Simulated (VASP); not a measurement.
# Cs2NaScCl6 (Fm-3m) in VASP: further runs

Cs2NaScCl6 is run at these levels: PBEsol; tasks: single point, relaxation of cell and atoms.

All numbers are computed with VASP 6.6.1; they aren't measurements. Logs are shortened: lines on timing, memory, paths and dates and some standing lists are left out, and cuts for length are marked.

### 1 The cell of the first run

It takes space group Fm-3m (No. 225, cubic). Conventional cell: a = 10.421 Å, b = 10.421 Å, c = 10.421 Å, α = 90.00°, β = 90.00°, γ = 90.00°. Cs (site symmetry -43m) has 12 Cl at 3.69 Å and 4 Na at 4.51 Å and 4 Sc at 4.51 Å within 4.8 Å. Within 3.6 Å of Na (site symmetry m-3m) lie 6 Cl at 2.74 Å. Within 3.3 Å of Sc (site symmetry m-3m) lie 6 Cl at 2.47 Å. Within 3.3 Å of Cl (site symmetry 4mm) lie 1 Sc at 2.47 Å and 1 Na at 2.74 Å.

### 2 Single point, PBEsol

File INCAR:

```
PREC = Accurate ; ENCUT = 520
EDIFF = 1E-6 ; ISMEAR = 0
SIGMA = 0.02 ; LREAL = F
LASPH = T ; NELM = 60
ALGO = Normal ; ISIF = 2
LWAVE = F ; LCHARG = F
GGA = PS ; NBANDS = 50
```

File KPOINTS:

```
Automatic mesh
0
Gamma
  4 4 4
```

File POSCAR:

```
Cs2NaScCl6
1.0
    0.0000000000      5.2105219256      5.2105219256
    5.2105219256      0.0000000000      5.2105219256
    5.2105219256      5.2105219256      0.0000000000
Cs Na Sc Cl
2 1 1 6
Direct
    0.7500000000      0.7500000000      0.7500000000
    0.2500000000      0.2500000000      0.2500000000
    0.5000000000      0.5000000000      0.5000000000
    0.0000000000      0.0000000000      0.0000000000
    0.7629001780      0.2370998220      0.2370998220
    0.2370998220      0.2370998220      0.7629001780
    0.2370998220      0.7629001780      0.7629001780
    0.2370998220      0.7629001780      0.2370998220
    0.7629001780      0.2370998220      0.7629001780
    0.7629001780      0.7629001780      0.2370998220
```

Potentials or basis: VASP PAW PBE potentials, release 64 (Cs_sv, Na_pv, Sc_sv, Cl).

Command:

```
> cat potpaw_PBE.64/Cs_sv/POTCAR potpaw_PBE.64/Na_pv/POTCAR potpaw_PBE.64/Sc_sv/POTCAR potpaw_PBE.64/Cl/POTCAR > POTCAR
> mpirun -np 1 vasp_std > vasp.out
```

OUTCAR:

```text
PREC = Accurate
   ENCUT = 520
   EDIFF = 1E-6
   ISMEAR = 0
   LREAL = F
   LASPH = T
   NELM = 60
   ISIF = 2
   GGA = PS

 ion  position               nearest neighbor table
   1  0.750  0.750  0.750-
   2  0.250  0.250  0.250-
   3  0.500  0.500  0.500-
   4  0.000  0.000  0.000-   5 2.47   6 2.47   7 2.47   8 2.47   9 2.47  10 2.47
   5  0.763  0.237  0.237-   4 2.47
   6  0.237  0.237  0.763-   4 2.47
   7  0.237  0.763  0.763-   4 2.47
   8  0.237  0.763  0.237-   4 2.47
   9  0.763  0.237  0.763-   4 2.47
  10  0.763  0.763  0.237-   4 2.47

  LATTYP: Found a face centered cubic cell.
 ALAT       =    10.4210438512

  Lattice vectors:

 A1 = (   0.0000000000,   5.2105219256,   5.2105219256)
 A2 = (   5.2105219256,   0.0000000000,   5.2105219256)
 A3 = (   5.2105219256,   5.2105219256,   0.0000000000)

Analysis of symmetry for initial positions (statically):
=====================================================================
 Subroutine PRICEL returns:
 Original cell was already a primitive cell.

 Routine SETGRP: Setting up the symmetry group for a
 face centered cubic supercell.

 Subroutine GETGRP returns: Found 48 space group operations
 (whereof 48 operations were pure point group operations)
 out of a pool of 48 trial point group operations.

The static configuration has the point symmetry O_h .

Analysis of symmetry for dynamics (positions and initial velocities):
=====================================================================
 Subroutine PRICEL returns:
 Original cell was already a primitive cell.

 Routine SETGRP: Setting up the symmetry group for a
 face centered cubic supercell.

 Subroutine GETGRP returns: Found 48 space group operations
 (whereof 48 operations were pure point group operations)
 out of a pool of 48 trial point group operations.

The dynamic configuration has the point symmetry O_h .

 Subroutine INISYM returns: Found 48 space group operations
 (whereof 48 operations are pure point group operations),
 and found     1 'primitive' translations

----------------------------------------------------------------------------------------

                                     Primitive cell

  volume of cell :     282.9265

  direct lattice vectors                    reciprocal lattice vectors
     0.000000000  5.210521926  5.210521926    -0.095959677  0.095959677  0.095959677
     5.210521926  0.000000000  5.210521926     0.095959677 -0.095959677  0.095959677
     5.210521926  5.210521926  0.000000000     0.095959677  0.095959677 -0.095959677

  length of vectors
     7.368790774  7.368790774  7.368790774     0.166207036  0.166207036  0.166207036

  position of ions in fractional coordinates (direct lattice)
     0.750000000  0.750000000  0.750000000
     0.250000000  0.250000000  0.250000000
     0.500000000  0.500000000  0.500000000
     0.000000000  0.000000000  0.000000000
     0.762900178  0.237099822  0.237099822
     0.237099822  0.237099822  0.762900178
     0.237099822  0.762900178  0.762900178
     0.237099822  0.762900178  0.237099822
     0.762900178  0.237099822  0.762900178
     0.762900178  0.762900178  0.237099822

  ion indices of the primitive-cell ions
   primitive index   ion index
                 1           1
                 2           2
                 3           3
                 4           4
                 5           5
                 6           6
                 7           7
                 8           8
                 9           9
                10          10

----------------------------------------------------------------------------------------

 KPOINTS: Automatic mesh

Automatic generation of k-mesh.
 Grid dimensions read from file:
 generate k-points for:    4    4    4

 Generating k-lattice:

  Cartesian coordinates                     Fractional coordinates (reciprocal lattice)
    -0.023989919  0.023989919  0.023989919     0.250000000  0.000000000  0.000000000
     0.023989919 -0.023989919  0.023989919     0.000000000  0.250000000  0.000000000
     0.023989919  0.023989919 -0.023989919     0.000000000  0.000000000  0.250000000

  Length of vectors
     0.041551759  0.041551759  0.041551759

  Shift w.r.t. Gamma in fractional coordinates (k-lattice)
     0.000000000  0.000000000  0.000000000

 Subroutine IBZKPT returns following result:
 ===========================================

 Found      8 irreducible k-points:

 Following reciprocal coordinates:
            Coordinates               Weight
  0.000000  0.000000  0.000000      1.000000
  0.250000  0.000000  0.000000      8.000000
  0.500000  0.000000  0.000000      4.000000
  0.250000  0.250000  0.000000      6.000000
  0.500000  0.250000  0.000000     24.000000
 -0.250000  0.250000  0.000000     12.000000
  0.500000  0.500000  0.000000      3.000000
 -0.250000  0.500000  0.250000      6.000000
   k-points           NKPTS =      8   k-points in BZ     NKDIM =      8   number of bands    NBANDS=     50
   number of dos      NEDOS =    301   number of ions     NIONS =     10
   total plane-waves  NPLWV = 175616
   dimension x,y,z NGX =    56 NGY =   56 NGZ =   56
   dimension x,y,z NGXF=   112 NGYF=  112 NGZF=  112
   ions per type =               2   1   1   6
   NGX,Y,Z   is equivalent  to a cutoff of  12.63, 12.63, 12.63 a.u.
   NGXF,Y,Z  is equivalent  to a cutoff of  25.27, 25.27, 25.27 a.u.
 SYSTEM =  unknown system
   PREC   = accura    normal or accurate (medium, high low for compatibility)
   ISTART =      0    job   : 0-new  1-cont  2-samecut
   ICHARG =      2    charge: 1-file 2-atom 10-const
   ISPIN  =      1    spin polarized calculation?
   LNONCOLLINEAR =      F non collinear calculations
   LSORBIT =      F    spin-orbit coupling
   LASPH  =      T    aspherical Exc in radial PAW
   ENCUT  =  520.0 eV  38.22 Ry    6.18 a.u.  13.70 13.70 13.70*2*pi/ulx,y,z
   NELM   =     60;   NELMIN=  2; NELMDL= -5     # of ELM steps
   EDIFF  = 0.1E-05   stopping-criterion for ELM
   LREAL  =      F    real-space projection
   EDIFFG = 0.1E-04   stopping-criterion for IOM
   NSW    =      0    number of steps for IOM
   IBRION =     -1    ionic relax: 0-MD 1-quasi-New 2-CG
   NFREE  =      0    steps in history (QN), initial steepest desc. (CG)
   ISIF   =      2    stress and relaxation
   ISYM   =      2    0-nonsym 1-usesym 2-fastsym
   POTIM  = 0.5000    time-step for ionic-motion
   TEBEG  =    0.0;   TEEND  =   0.0 temperature during run
   PSTRESS=    0.0 pullay stress
   NELECT =      78.0000    total number of electrons
   NUPDOWN=      -1.0000    fix difference up-down
   EMIN   =  10.00;   EMAX   =-10.00  energy-range for DOS
   EFERMI =   0.00;   METHOD = LEGACY
   ISMEAR =     0;   SIGMA  =   0.02  broadening in eV -4-tet -1-fermi 0-gaus
   EFERMI_NEDOS =   21; number of points for ismear=-14 and -15
   IALGO  =     38    algorithm
   IMIX   =      4    mixing-type and parameters
     AMIX     =   0.40;   BMIX     =  1.00
     AMIX_MAG =   1.60;   BMIX_MAG =  1.00
  volume/ion in A,a.u.               =      28.29       190.93
  Fermi-wavevector in a.u.,A,eV,Ry     =   1.065488  2.013480 15.446207  1.135264
  Thomas-Fermi vector in A             =   2.201041
   LORBIT       =      0    0 simple, 1 ext, 2 COOP (PROOUT), +10 PAW based schemes
   GGA     = PS    functional components
   LHFCALC =     F    Hartree Fock is set to
   AEXX    =    0.0000 exact exchange contribution
   IVDW    =     0    specifies the selected vdW correction
   LEPSILON=     F    determine dielectric tensor
   LRPA    =     F    only Hartree local field effects (RPA)
 non-spin polarized calculation
 Gauss-broadening in eV      SIGMA  =   0.02
  energy-cutoff  :      520.00
  volume of cell :      282.93
 maximum number of plane-waves:      7648
 NGX is ok and might be reduce to    56
   NGX = 27   NGY = 27   NGZ = 27

 number of electron      78.0000004 magnetization

 Free energy of the ion-electron system (eV)
  ---------------------------------------------------
  ext. energy  EPLUGINS =         0.00000000
  ---------------------------------------------------
  free energy    TOTEN  =       -42.75411904 eV

  energy without entropy =      -42.75411904  energy(sigma->0) =      -42.75411904

 E-fermi :  -0.1042     XC(G=0):  -8.5634

 val. band max:       -0.2429385770   @ k =   0.0000   0.0000   0.0000
 cond. band min:       3.7279532777   @ k =   0.5000   0.5000   0.0000
 fundamental gap:      3.9708918547
 Fermi energy:        -0.1042392804

 k-point     1 :       0.0000    0.0000    0.0000
  band No.  band energies     occupation
      1     -48.0855      2.00000
      2     -26.8075      2.00000
      3     -26.8075      2.00000
      4     -26.8075      2.00000
      5     -21.3103      2.00000
      6     -21.3103      2.00000
[... 42 lines left out ...]
     49       6.6249      0.00000
     50       6.6250      0.00000

 k-point     2 :       0.2500    0.0000    0.0000
  band No.  band energies     occupation
      1     -48.0855      2.00000
      2     -26.8075      2.00000
      3     -26.8075      2.00000
      4     -26.8075      2.00000
      5     -21.3104      2.00000
      6     -21.3104      2.00000
[... 42 lines left out ...]
     49       7.1371      0.00000
     50       7.1413      0.00000

 k-point     3 :       0.5000    0.0000    0.0000
  band No.  band energies     occupation
      1     -48.0855      2.00000
      2     -26.8075      2.00000
      3     -26.8075      2.00000
      4     -26.8075      2.00000
      5     -21.3104      2.00000
      6     -21.3104      2.00000
[... 254 lines left out ...]
     49       7.9246      0.00000
     50       8.1700      0.00000

 k-point     8 :      -0.2500    0.5000    0.2500
  band No.  band energies     occupation
      1     -48.0855      2.00000
      2     -26.8075      2.00000
      3     -26.8075      2.00000
      4     -26.8075      2.00000
      5     -21.3104      2.00000
      6     -21.3104      2.00000
[... 42 lines left out ...]
     49       7.8529      0.00000
     50       7.8726      0.00000

------------------------ aborting loop because EDIFF is reached ----------------------------------------

  FORCE on cell =-STRESS in cart. coord.  units (eV):
  Direction    XX          YY          ZZ          XY          YZ          ZX
  --------------------------------------------------------------------------------------
  -------------------------------------------------------------------------------------
  Total        0.0671621      0.0671621      0.0671621     -0.0000000      0.0000000      0.0000000
  in kB        0.3803306      0.3803306      0.3803306     -0.0000000      0.0000000      0.0000000
  external PRESSURE =       0.3803306 kB  Pullay stress =       0.0000000 kB

 VOLUME and BASIS-vectors are now :
 -----------------------------------------------------------------------------
  energy-cutoff  :      520.00
  volume of cell :      282.93
      direct lattice vectors                 reciprocal lattice vectors
     0.000000000  5.210521926  5.210521926    -0.095959677  0.095959677  0.095959677
     5.210521926  0.000000000  5.210521926     0.095959677 -0.095959677  0.095959677
     5.210521926  5.210521926  0.000000000     0.095959677  0.095959677 -0.095959677

 POSITION                                       TOTAL-FORCE (eV/Angst)
 -----------------------------------------------------------------------------------
      7.81578      7.81578      7.81578         0.000000      0.000000      0.000000
      2.60526      2.60526      2.60526         0.000000      0.000000      0.000000
      5.21052      5.21052      5.21052         0.000000      0.000000      0.000000
      0.00000      0.00000      0.00000         0.000000      0.000000      0.000000
      2.47083      5.21052      5.21052         0.024361      0.000000      0.000000
      5.21052      5.21052      2.47083         0.000000      0.000000      0.024361
      7.95022      5.21052      5.21052        -0.024361      0.000000      0.000000
      5.21052      2.47083      5.21052         0.000000      0.024361      0.000000
      5.21052      7.95022      5.21052         0.000000     -0.024361      0.000000
      5.21052      5.21052      7.95022         0.000000      0.000000     -0.024361
 -----------------------------------------------------------------------------------
    total drift:                                0.000000     -0.000000     -0.000000

  FREE ENERGIE OF THE ION-ELECTRON SYSTEM (eV)
  ---------------------------------------------------
  free  energy   TOTEN  =       -42.7541190366 eV

  energy  without entropy=      -42.7541190366  energy(sigma->0) =      -42.75411904
```

Run time: 4.8 min. Hardware: 1 thread of Intel Xeon 8259CL, shared host; peak memory 0.46 GiB.

Results:

```yaml
Free_energy: -42.7541 eV
Pressure: 0.0 GPa
Largest_force: 0.024 eV/Å
Band_gap_on_the_k_mesh: 3.97 eV (least direct gap 3.98 eV)
```

Forces on the atoms (eV/Å):
```
Cs   0.000  0.000  0.000
Cs   0.000  0.000  0.000
Na   0.000  0.000  0.000
Sc   0.000  0.000  0.000
Cl   0.024  0.000  0.000
Cl   0.000  0.000  0.024
Cl  -0.024  0.000  0.000
Cl   0.000  0.024  0.000
Cl   0.000 -0.024  0.000
Cl   0.000  0.000 -0.024
```

Caveat: the PAW data sets were made with another functional, which shifts forces and pressure a little; spin-orbit coupling is left out, which moves the levels of the heavy elements.

### 3 Single point, PBEsol

File INCAR:

```
ALGO     = Normal         # electronic algorithm
EDIFF    = 1E-7           # SCF threshold, eV
ENCUT    = 520            # plane-wave cutoff, eV
GGA      = PS             # functional
ISIF     = 2              # what is computed and relaxed
ISMEAR   = 0              # smearing method
LASPH    = True           # aspherical terms in the spheres
LCHARG   = True           # write CHGCAR
LELF     = True           # ELF
LREAL    = False          # projectors in reciprocal space
LVHAR    = True         
LWAVE    = False          # write WAVECAR
NBANDS   = 50             # bands
NELM     = 80             # most SCF steps
PREC     = Accurate       # precision mode
SIGMA    = 0.05           # smearing width, eV
```

File KPOINTS:

```
k-points
0
Gamma
  4 4 4
```

POSCAR is that of step 2.

Potentials or basis: VASP PAW PBE potentials, release 64 (Cs_sv, Na_pv, Sc_sv, Cl).

Command:

```
> cat potpaw_PBE.64/Cs_sv/POTCAR potpaw_PBE.64/Na_pv/POTCAR potpaw_PBE.64/Sc_sv/POTCAR potpaw_PBE.64/Cl/POTCAR > POTCAR
> mpirun -np 1 vasp_std > vasp.out
```

Wall time 6 min (1 thread of Intel Xeon 8259CL, shared host); peak memory 0.48 GiB.

The run converged. Its results:

```
Free energy            : -42.7541 eV
Pressure               : 0.0 GPa
Largest force          : 0.024 eV/Å
Band gap on the k mesh : 3.97 eV (least direct gap 3.98 eV)
```

Forces on the atoms (eV/Å):
```
Cs   0.000  0.000  0.000
Cs   0.000  0.000  0.000
Na   0.000  0.000  0.000
Sc   0.000  0.000  0.000
Cl   0.024  0.000  0.000
Cl   0.000  0.000  0.024
Cl  -0.024  0.000  0.000
Cl   0.000  0.024  0.000
Cl   0.000 -0.024  0.000
Cl   0.000  0.000 -0.024
```

Levels at points of the mesh, in eV from the valence-band top:
```
           k point  band 36  band 37  band 38  band 39  band 40  band 41  band 42  band 43
(0.00, 0.00, 0.00)    -0.22     0.00     0.00     0.00     3.98     3.98     3.98     5.61
(0.50, 0.00, 0.00)    -0.32    -0.30    -0.30    -0.23     4.07     4.14     4.14     5.66
(0.50, 0.50, 0.00)    -0.60    -0.46    -0.46    -0.02     3.97     4.29     4.29     5.06
```

Caveat: the PAW data sets were made with another functional, which shifts forces and pressure a little; spin-orbit coupling is left out, which moves the levels of the heavy elements. A k mesh can miss the band edges.

### 4 Relaxation of cell and atoms, PBEsol

This run uses another cell than the first one, of 30.33 Å³/atom.

File INCAR:

```
PREC = Accurate
ENCUT = 600
EDIFF = 1E-6
ISMEAR = 0
SIGMA = 0.02
LREAL = False
LASPH = True
NELM = 80
ALGO = Normal
ISIF = 3
LWAVE = False
LCHARG = False
GGA = PS
IBRION = 2
NSW = 100
EDIFFG = -0.005
```

File KPOINTS:

```
regular mesh
0
Gamma
  4 4 4
```

File POSCAR:

```
Cs2NaScCl6
1.0
    0.0000000000      5.3324710000      5.3324710000
    5.3324710000      0.0000000000      5.3324710000
    5.3324710000      5.3324710000      0.0000000000
Cs Na Sc Cl
2 1 1 6
Direct
    0.7500000000      0.7500000000      0.7500000000
    0.2500000000      0.2500000000      0.2500000000
    0.5000000000      0.5000000000      0.5000000000
    0.0000000000      0.0000000000      0.0000000000
    0.7647320000      0.2352680000      0.2352680000
    0.2352680000      0.2352680000      0.7647320000
    0.2352680000      0.7647320000      0.7647320000
    0.2352680000      0.7647320000      0.2352680000
    0.7647320000      0.2352680000      0.7647320000
    0.7647320000      0.7647320000      0.2352680000
```

Command:

```
> cat potpaw_PBE.64/Cs_sv/POTCAR potpaw_PBE.64/Na_pv/POTCAR potpaw_PBE.64/Sc_sv/POTCAR potpaw_PBE.64/Cl/POTCAR > POTCAR
> mpirun -np 1 vasp_std > vasp.out
```

Wall time 18 min (1 thread of Intel Xeon 8259CL, shared host); peak memory 0.64 GiB.

Results (log left out):

* Free energy: -42.7573 eV
* Relaxed volume: 28.30 Å³/atom
* Relaxed cell: a = 7.370 Å, b = 7.370 Å, c = 7.370 Å, α = 60.00°, β = 60.00°, γ = 60.00°
* Space group after relaxing (to 0.1 Å): Fm-3m (No. 225)
* Energy gained by relaxing: 8.9 meV/atom
* Ionic steps: 5
* Pressure after relaxing: 0.0 GPa
* Band gap on the k mesh: 3.96 eV (least direct gap 3.97 eV)

Step by step:
```
step  energy change (eV)  largest force (eV/Å)  pressure (GPa)  volume (Å³)
   1              0.0000                0.1451           -1.49       303.26
   2             -0.0698                0.1463           -0.29       291.06
   3             -0.0708                0.1906           -0.11       289.45
   4             -0.0804                0.1334           -0.08       287.50
   5             -0.0893                0.0008            0.03       283.01
```

Final structure:
```cif
data_structure
_symmetry_space_group_name_H-M 'P 1'
_symmetry_Int_Tables_number 1
_cell_length_a 7.3695
_cell_length_b 7.3695
_cell_length_c 7.3695
_cell_angle_alpha 60.000
_cell_angle_beta 60.000
_cell_angle_gamma 60.000
_cell_volume 283.01
loop_
_atom_site_label
_atom_site_type_symbol
_atom_site_fract_x
_atom_site_fract_y
_atom_site_fract_z
_atom_site_occupancy
Cs1 Cs 0.75000 0.75000 0.75000 1
Cs2 Cs 0.25000 0.25000 0.25000 1
Na1 Na 0.50000 0.50000 0.50000 1
Sc1 Sc 0.00000 0.00000 0.00000 1
Cl1 Cl 0.76270 0.23730 0.23730 1
Cl2 Cl 0.23730 0.23730 0.76270 1
Cl3 Cl 0.23730 0.76270 0.76270 1
Cl4 Cl 0.23730 0.76270 0.23730 1
Cl5 Cl 0.76270 0.23730 0.76270 1
Cl6 Cl 0.76270 0.76270 0.23730 1
```

Levels at points of the mesh, in eV from the valence-band top:
```
           k point  band 37  band 38  band 39  band 40  band 41  band 42
(0.00, 0.00, 0.00)     0.00     0.00     0.00     3.97     3.97     3.97
(0.50, 0.00, 0.00)    -0.30    -0.30    -0.23     4.06     4.13     4.13
(0.50, 0.50, 0.00)    -0.46    -0.46    -0.02     3.96     4.28     4.28
```

Caveat: the PAW data sets were made with another functional, which shifts forces and pressure a little; spin-orbit coupling is left out, which moves the levels of the heavy elements. A k mesh can miss the band edges.

### 5 Overview

| task | cell | cutoff (eV) | smearing | gap on the mesh (eV) | pressure (GPa) | largest force (eV/Å) |
| --- | --- | --- | --- | --- | --- | --- |
| single point | a = 7.369 Å, angles 60.0°, 10 atoms, atomic positions A | 520 | gaussian 0.02 eV | 3.97 | 0.0 | 0.02 |
| single point | a = 7.369 Å, angles 60.0°, 10 atoms, atomic positions A | 520 | gaussian 0.05 eV | 3.97 | 0.0 | 0.02 |
| relaxation of cell and atoms | relaxed from a = 7.541 Å, angles 60.0°, 10 atoms, atomic positions B | 600 | gaussian 0.02 eV | 3.96 | 0.0 | - |

Alike in all rows: level PBEsol; potentials or basis VASP PAW PBE potentials, release 64 (Cs_sv, Na_pv, Sc_sv, Cl); no spin polarisation; k mesh 4 × 4 × 4.

Caveats: the PAW data sets were made with another functional, which shifts forces and pressure a little; spin-orbit coupling is left out, which moves the levels of the heavy elements.

Total energies depend on the potentials used, so only differences within one code and one set of settings carry meaning.
